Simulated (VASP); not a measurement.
# Na2LiScF6 (Fm-3m) in VASP: single point with PBEsol

Aim: the single point of Na2LiScF6 with PBEsol.

All numbers are computed with VASP 6.6.1; they aren't measurements. Logs are shortened: lines on timing, memory, paths and dates and some standing lists are left out, and cuts for length are marked.

## 1. The cell of the first run

Symmetry: Fm-3m, No. 225, cubic system. The conventional cell has a = 8.035 Å, b = 8.035 Å, c = 8.035 Å, α = 90.00°, β = 90.00°, γ = 90.00°. Na (site symmetry -43m) has 12 F at 2.84 Å and 4 Li at 3.48 Å and 4 Sc at 3.48 Å within 3.7 Å. Within 2.7 Å of Li (site symmetry m-3m) lie 6 F at 2.01 Å. Sc (site symmetry m-3m) has 6 F at 2.01 Å within 2.7 Å. F (site symmetry 4mm) has 1 Li at 2.01 Å and 1 Sc at 2.01 Å within 2.7 Å.

## 2. Single point, PBEsol

INCAR

```
PREC     = Accurate       # precision mode
ENCUT    = 520            # plane-wave cutoff, eV
EDIFF    = 1E-6           # SCF threshold, eV
ISMEAR   = 0              # smearing method
SIGMA    = 0.01           # smearing width, eV
LREAL    = F              # projectors in reciprocal space
LASPH    = T              # aspherical terms in the spheres
NELM     = 60             # most SCF steps
ALGO     = Normal         # electronic algorithm
ISIF     = 2              # what is computed and relaxed
LWAVE    = F              # write WAVECAR
LCHARG   = F              # write CHGCAR
GGA      = PS             # functional
NBANDS   = 46             # bands
```

KPOINTS

```
Automatic mesh
0
Gamma
  4 4 4
```

POSCAR

```
Na2LiScF6
1.0
    0.0000000000      4.0174500000      4.0174500000
    4.0174500000      0.0000000000      4.0174500000
    4.0174500000      4.0174500000      0.0000000000
Na Li Sc F
2 1 1 6
Direct
    0.2500000000      0.2500000000      0.2500000000
    0.7500000000      0.7500000000      0.7500000000
    0.5000000000      0.5000000000      0.5000000000
    0.0000000000      0.0000000000      0.0000000000
    0.2504230000      0.2504230000      0.7495770000
    0.2504230000      0.7495770000      0.7495770000
    0.7495770000      0.7495770000      0.2504230000
    0.2504230000      0.7495770000      0.2504230000
    0.7495770000      0.2504230000      0.7495770000
    0.7495770000      0.2504230000      0.2504230000
```

Potentials or basis: VASP PAW PBE potentials, release 64 (Na_pv, Li_sv, Sc_sv, F).

The run is started by

```
> cat potpaw_PBE.64/Na_pv/POTCAR potpaw_PBE.64/Li_sv/POTCAR potpaw_PBE.64/Sc_sv/POTCAR potpaw_PBE.64/F/POTCAR > POTCAR
> mpirun -np 1 vasp_std > vasp.out
```

OUTCAR:

```text
PREC = Accurate
   ENCUT = 520
   EDIFF = 1E-6
   ISMEAR = 0
   LREAL = F
   LASPH = T
   NELM = 60
   ISIF = 2
   GGA = PS

 ion  position               nearest neighbor table
   1  0.250  0.250  0.250-
   2  0.750  0.750  0.750-
   3  0.500  0.500  0.500-   5 2.01   6 2.01   7 2.01   8 2.01   9 2.01  10 2.01
   4  0.000  0.000  0.000-   5 2.01   6 2.01   7 2.01   8 2.01   9 2.01  10 2.01
   5  0.250  0.250  0.750-   3 2.01   4 2.01
   6  0.250  0.750  0.750-   3 2.01   4 2.01
   7  0.750  0.750  0.250-   3 2.01   4 2.01
   8  0.250  0.750  0.250-   3 2.01   4 2.01
   9  0.750  0.250  0.750-   3 2.01   4 2.01
  10  0.750  0.250  0.250-   3 2.01   4 2.01

  LATTYP: Found a face centered cubic cell.
 ALAT       =     8.0349000000

  Lattice vectors:

 A1 = (   0.0000000000,   4.0174500000,   4.0174500000)
 A2 = (   4.0174500000,   0.0000000000,   4.0174500000)
 A3 = (   4.0174500000,   4.0174500000,   0.0000000000)

Analysis of symmetry for initial positions (statically):
=====================================================================
 Subroutine PRICEL returns:
 Original cell was already a primitive cell.

 Routine SETGRP: Setting up the symmetry group for a
 face centered cubic supercell.

 Subroutine GETGRP returns: Found 48 space group operations
 (whereof 48 operations were pure point group operations)
 out of a pool of 48 trial point group operations.

The static configuration has the point symmetry O_h .

Analysis of symmetry for dynamics (positions and initial velocities):
=====================================================================
 Subroutine PRICEL returns:
 Original cell was already a primitive cell.

 Routine SETGRP: Setting up the symmetry group for a
 face centered cubic supercell.

 Subroutine GETGRP returns: Found 48 space group operations
 (whereof 48 operations were pure point group operations)
 out of a pool of 48 trial point group operations.

The dynamic configuration has the point symmetry O_h .

 Subroutine INISYM returns: Found 48 space group operations
 (whereof 48 operations are pure point group operations),
 and found     1 'primitive' translations

----------------------------------------------------------------------------------------

                                     Primitive cell

  volume of cell :     129.6825

  direct lattice vectors                    reciprocal lattice vectors
     0.000000000  4.017450000  4.017450000    -0.124457056  0.124457056  0.124457056
     4.017450000  0.000000000  4.017450000     0.124457056 -0.124457056  0.124457056
     4.017450000  4.017450000  0.000000000     0.124457056  0.124457056 -0.124457056

  length of vectors
     5.681532276  5.681532276  5.681532276     0.215565945  0.215565945  0.215565945

  position of ions in fractional coordinates (direct lattice)
     0.250000000  0.250000000  0.250000000
     0.750000000  0.750000000  0.750000000
     0.500000000  0.500000000  0.500000000
     0.000000000  0.000000000  0.000000000
     0.250423000  0.250423000  0.749577000
     0.250423000  0.749577000  0.749577000
     0.749577000  0.749577000  0.250423000
     0.250423000  0.749577000  0.250423000
     0.749577000  0.250423000  0.749577000
     0.749577000  0.250423000  0.250423000

  ion indices of the primitive-cell ions
   primitive index   ion index
                 1           1
                 2           2
                 3           3
                 4           4
                 5           5
                 6           6
                 7           7
                 8           8
                 9           9
                10          10

----------------------------------------------------------------------------------------

 KPOINTS: Automatic mesh

Automatic generation of k-mesh.
 Grid dimensions read from file:
 generate k-points for:    4    4    4

 Generating k-lattice:

  Cartesian coordinates                     Fractional coordinates (reciprocal lattice)
    -0.031114264  0.031114264  0.031114264     0.250000000  0.000000000  0.000000000
     0.031114264 -0.031114264  0.031114264     0.000000000  0.250000000  0.000000000
     0.031114264  0.031114264 -0.031114264     0.000000000  0.000000000  0.250000000

  Length of vectors
     0.053891486  0.053891486  0.053891486

  Shift w.r.t. Gamma in fractional coordinates (k-lattice)
     0.000000000  0.000000000  0.000000000

 Subroutine IBZKPT returns following result:
 ===========================================

 Found      8 irreducible k-points:

 Following reciprocal coordinates:
            Coordinates               Weight
  0.000000  0.000000  0.000000      1.000000
  0.250000  0.000000  0.000000      8.000000
  0.500000  0.000000  0.000000      4.000000
  0.250000  0.250000  0.000000      6.000000
  0.500000  0.250000  0.000000     24.000000
 -0.250000  0.250000  0.000000     12.000000
  0.500000  0.500000  0.000000      3.000000
 -0.250000  0.500000  0.250000      6.000000
   k-points           NKPTS =      8   k-points in BZ     NKDIM =      8   number of bands    NBANDS=     46
   number of dos      NEDOS =    301   number of ions     NIONS =     10
   total plane-waves  NPLWV =  74088
   dimension x,y,z NGX =    42 NGY =   42 NGZ =   42
   dimension x,y,z NGXF=    84 NGYF=   84 NGZF=   84
   ions per type =               2   1   1   6
   NGX,Y,Z   is equivalent  to a cutoff of  12.29, 12.29, 12.29 a.u.
   NGXF,Y,Z  is equivalent  to a cutoff of  24.58, 24.58, 24.58 a.u.
 SYSTEM =  unknown system
   PREC   = accura    normal or accurate (medium, high low for compatibility)
   ISTART =      0    job   : 0-new  1-cont  2-samecut
   ICHARG =      2    charge: 1-file 2-atom 10-const
   ISPIN  =      1    spin polarized calculation?
   LNONCOLLINEAR =      F non collinear calculations
   LSORBIT =      F    spin-orbit coupling
   LASPH  =      T    aspherical Exc in radial PAW
   ENCUT  =  520.0 eV  38.22 Ry    6.18 a.u.  10.56 10.56 10.56*2*pi/ulx,y,z
   NELM   =     60;   NELMIN=  2; NELMDL= -5     # of ELM steps
   EDIFF  = 0.1E-05   stopping-criterion for ELM
   LREAL  =      F    real-space projection
   EDIFFG = 0.1E-04   stopping-criterion for IOM
   NSW    =      0    number of steps for IOM
   IBRION =     -1    ionic relax: 0-MD 1-quasi-New 2-CG
   NFREE  =      0    steps in history (QN), initial steepest desc. (CG)
   ISIF   =      2    stress and relaxation
   ISYM   =      2    0-nonsym 1-usesym 2-fastsym
   POTIM  = 0.5000    time-step for ionic-motion
   TEBEG  =    0.0;   TEEND  =   0.0 temperature during run
   PSTRESS=    0.0 pullay stress
   NELECT =      70.0000    total number of electrons
   NUPDOWN=      -1.0000    fix difference up-down
   EMIN   =  10.00;   EMAX   =-10.00  energy-range for DOS
   EFERMI =   0.00;   METHOD = LEGACY
   ISMEAR =     0;   SIGMA  =   0.01  broadening in eV -4-tet -1-fermi 0-gaus
   EFERMI_NEDOS =   21; number of points for ismear=-14 and -15
   IALGO  =     38    algorithm
   IMIX   =      4    mixing-type and parameters
     AMIX     =   0.40;   BMIX     =  1.00
     AMIX_MAG =   1.60;   BMIX_MAG =  1.00
  volume/ion in A,a.u.               =      12.97        87.51
  Fermi-wavevector in a.u.,A,eV,Ry     =   1.332950  2.518909 24.174211  1.776754
  Thomas-Fermi vector in A             =   2.461845
   LORBIT       =      0    0 simple, 1 ext, 2 COOP (PROOUT), +10 PAW based schemes
   GGA     = PS    functional components
   LHFCALC =     F    Hartree Fock is set to
   AEXX    =    0.0000 exact exchange contribution
   IVDW    =     0    specifies the selected vdW correction
   LEPSILON=     F    determine dielectric tensor
   LRPA    =     F    only Hartree local field effects (RPA)
 non-spin polarized calculation
 Gauss-broadening in eV      SIGMA  =   0.01
  energy-cutoff  :      520.00
  volume of cell :      129.68
 maximum number of plane-waves:      3512
   NGX = 21   NGY = 21   NGZ = 21

 number of electron      69.9999963 magnetization

 Free energy of the ion-electron system (eV)
  ---------------------------------------------------
  ext. energy  EPLUGINS =         0.00000000
  ---------------------------------------------------
  free energy    TOTEN  =       -55.33549982 eV

  energy without entropy =      -55.33549982  energy(sigma->0) =      -55.33549982

 E-fermi :  -1.9781     XC(G=0):  -9.1653

 val. band max:       -2.0827233754   @ k =   0.0000   0.0000   0.0000
 cond. band min:       3.9024672948   @ k =   0.0000   0.0000   0.0000
 fundamental gap:      5.9851906701
 Fermi energy:        -1.9780680313

 k-point     1 :       0.0000    0.0000    0.0000
  band No.  band energies     occupation
      1     -47.6679      2.00000
      2     -41.9116      2.00000
      3     -26.7238      2.00000
      4     -26.7238      2.00000
      5     -26.7238      2.00000
      6     -22.2565      2.00000
[... 38 lines left out ...]
     45      10.8643      0.00000
     46      10.9611      0.00000

 k-point     2 :       0.2500    0.0000    0.0000
  band No.  band energies     occupation
      1     -47.6678      2.00000
      2     -41.9116      2.00000
      3     -26.7270      2.00000
      4     -26.7230      2.00000
      5     -26.7230      2.00000
      6     -22.2724      2.00000
[... 38 lines left out ...]
     45      10.2379      0.00000
     46      10.7616      0.00000

 k-point     3 :       0.5000    0.0000    0.0000
  band No.  band energies     occupation
      1     -47.6678      2.00000
      2     -41.9116      2.00000
      3     -26.7303      2.00000
      4     -26.7222      2.00000
      5     -26.7222      2.00000
      6     -22.2876      2.00000
[... 234 lines left out ...]
     45       8.7899      0.00000
     46      11.9924      0.00000

 k-point     8 :      -0.2500    0.5000    0.2500
  band No.  band energies     occupation
      1     -47.6678      2.00000
      2     -41.9115      2.00000
      3     -26.7258      2.00000
      4     -26.7258      2.00000
      5     -26.7252      2.00000
      6     -22.3040      2.00000
[... 38 lines left out ...]
     45      10.7217      0.00000
     46      10.7217      0.00000

------------------------ aborting loop because EDIFF is reached ----------------------------------------

  FORCE on cell =-STRESS in cart. coord.  units (eV):
  Direction    XX          YY          ZZ          XY          YZ          ZX
  --------------------------------------------------------------------------------------
  -------------------------------------------------------------------------------------
  Total       -2.1959802     -2.1959802     -2.1959802      0.0000000      0.0000000     -0.0000000
  in kB      -27.1304853    -27.1304853    -27.1304853      0.0000000      0.0000000     -0.0000000
  external PRESSURE =     -27.1304853 kB  Pullay stress =       0.0000000 kB

 VOLUME and BASIS-vectors are now :
 -----------------------------------------------------------------------------
  energy-cutoff  :      520.00
  volume of cell :      129.68
      direct lattice vectors                 reciprocal lattice vectors
     0.000000000  4.017450000  4.017450000    -0.124457056  0.124457056  0.124457056
     4.017450000  0.000000000  4.017450000     0.124457056 -0.124457056  0.124457056
     4.017450000  4.017450000  0.000000000     0.124457056  0.124457056 -0.124457056

 POSITION                                       TOTAL-FORCE (eV/Angst)
 -----------------------------------------------------------------------------------
      2.00873      2.00873      2.00873        -0.000000      0.000000      0.000000
      6.02618      6.02618      6.02618         0.000000      0.000000      0.000000
      4.01745      4.01745      4.01745        -0.000000     -0.000000      0.000000
      0.00000      0.00000      0.00000         0.000000      0.000000      0.000000
      4.01745      4.01745      2.01212         0.000000      0.000000     -0.153974
      6.02278      4.01745      4.01745         0.153974      0.000000      0.000000
      4.01745      4.01745      6.02278         0.000000      0.000000      0.153974
      4.01745      2.01212      4.01745         0.000000     -0.153974      0.000000
      4.01745      6.02278      4.01745         0.000000      0.153974      0.000000
      2.01212      4.01745      4.01745        -0.153974      0.000000      0.000000
 -----------------------------------------------------------------------------------
    total drift:                                0.000000      0.000000      0.000000

  FREE ENERGIE OF THE ION-ELECTRON SYSTEM (eV)
  ---------------------------------------------------
  free  energy   TOTEN  =       -55.3354998211 eV

  energy  without entropy=      -55.3354998211  energy(sigma->0) =      -55.33549982
```

Wall time 56 s (1 thread of AMD EPYC 7R13 (Zen 3), shared host); peak memory 0.24 GiB.

Results:

- Free energy: -55.3355 eV
- Largest force: 0.154 eV/Å
- Band gap on the k mesh: 5.99 eV

Forces in eV/Å, atoms in the order of the input:
```
Na   0.000  0.000  0.000
Na   0.000  0.000  0.000
Li   0.000  0.000  0.000
Sc   0.000  0.000  0.000
F    0.000  0.000 -0.154
F    0.154  0.000  0.000
F    0.000  0.000  0.154
F    0.000 -0.154  0.000
F    0.000  0.154  0.000
F   -0.154  0.000  0.000
```

Levels at points of the mesh, in eV from the valence-band top:
| k point | band 33 | band 34 | band 35 | band 36 | band 37 | band 38 |
| --- | --- | --- | --- | --- | --- | --- |
| (0.00, 0.00, 0.00) | 0.00 | 0.00 | 0.00 | 5.99 | 6.95 | 6.95 |
| (0.50, 0.00, 0.00) | -0.31 | -0.31 | -0.27 | 6.96 | 7.03 | 7.03 |
| (0.50, 0.50, 0.00) | -0.40 | -0.40 | -0.01 | 6.97 | 7.09 | 7.09 |

Caveat: the cutoff is under 1.25 times the usual one of these potentials, so pressure, stress and relaxed cells hold a basis-set (Pulay) error; the PAW data sets were made with another functional, which shifts forces and pressure a little.
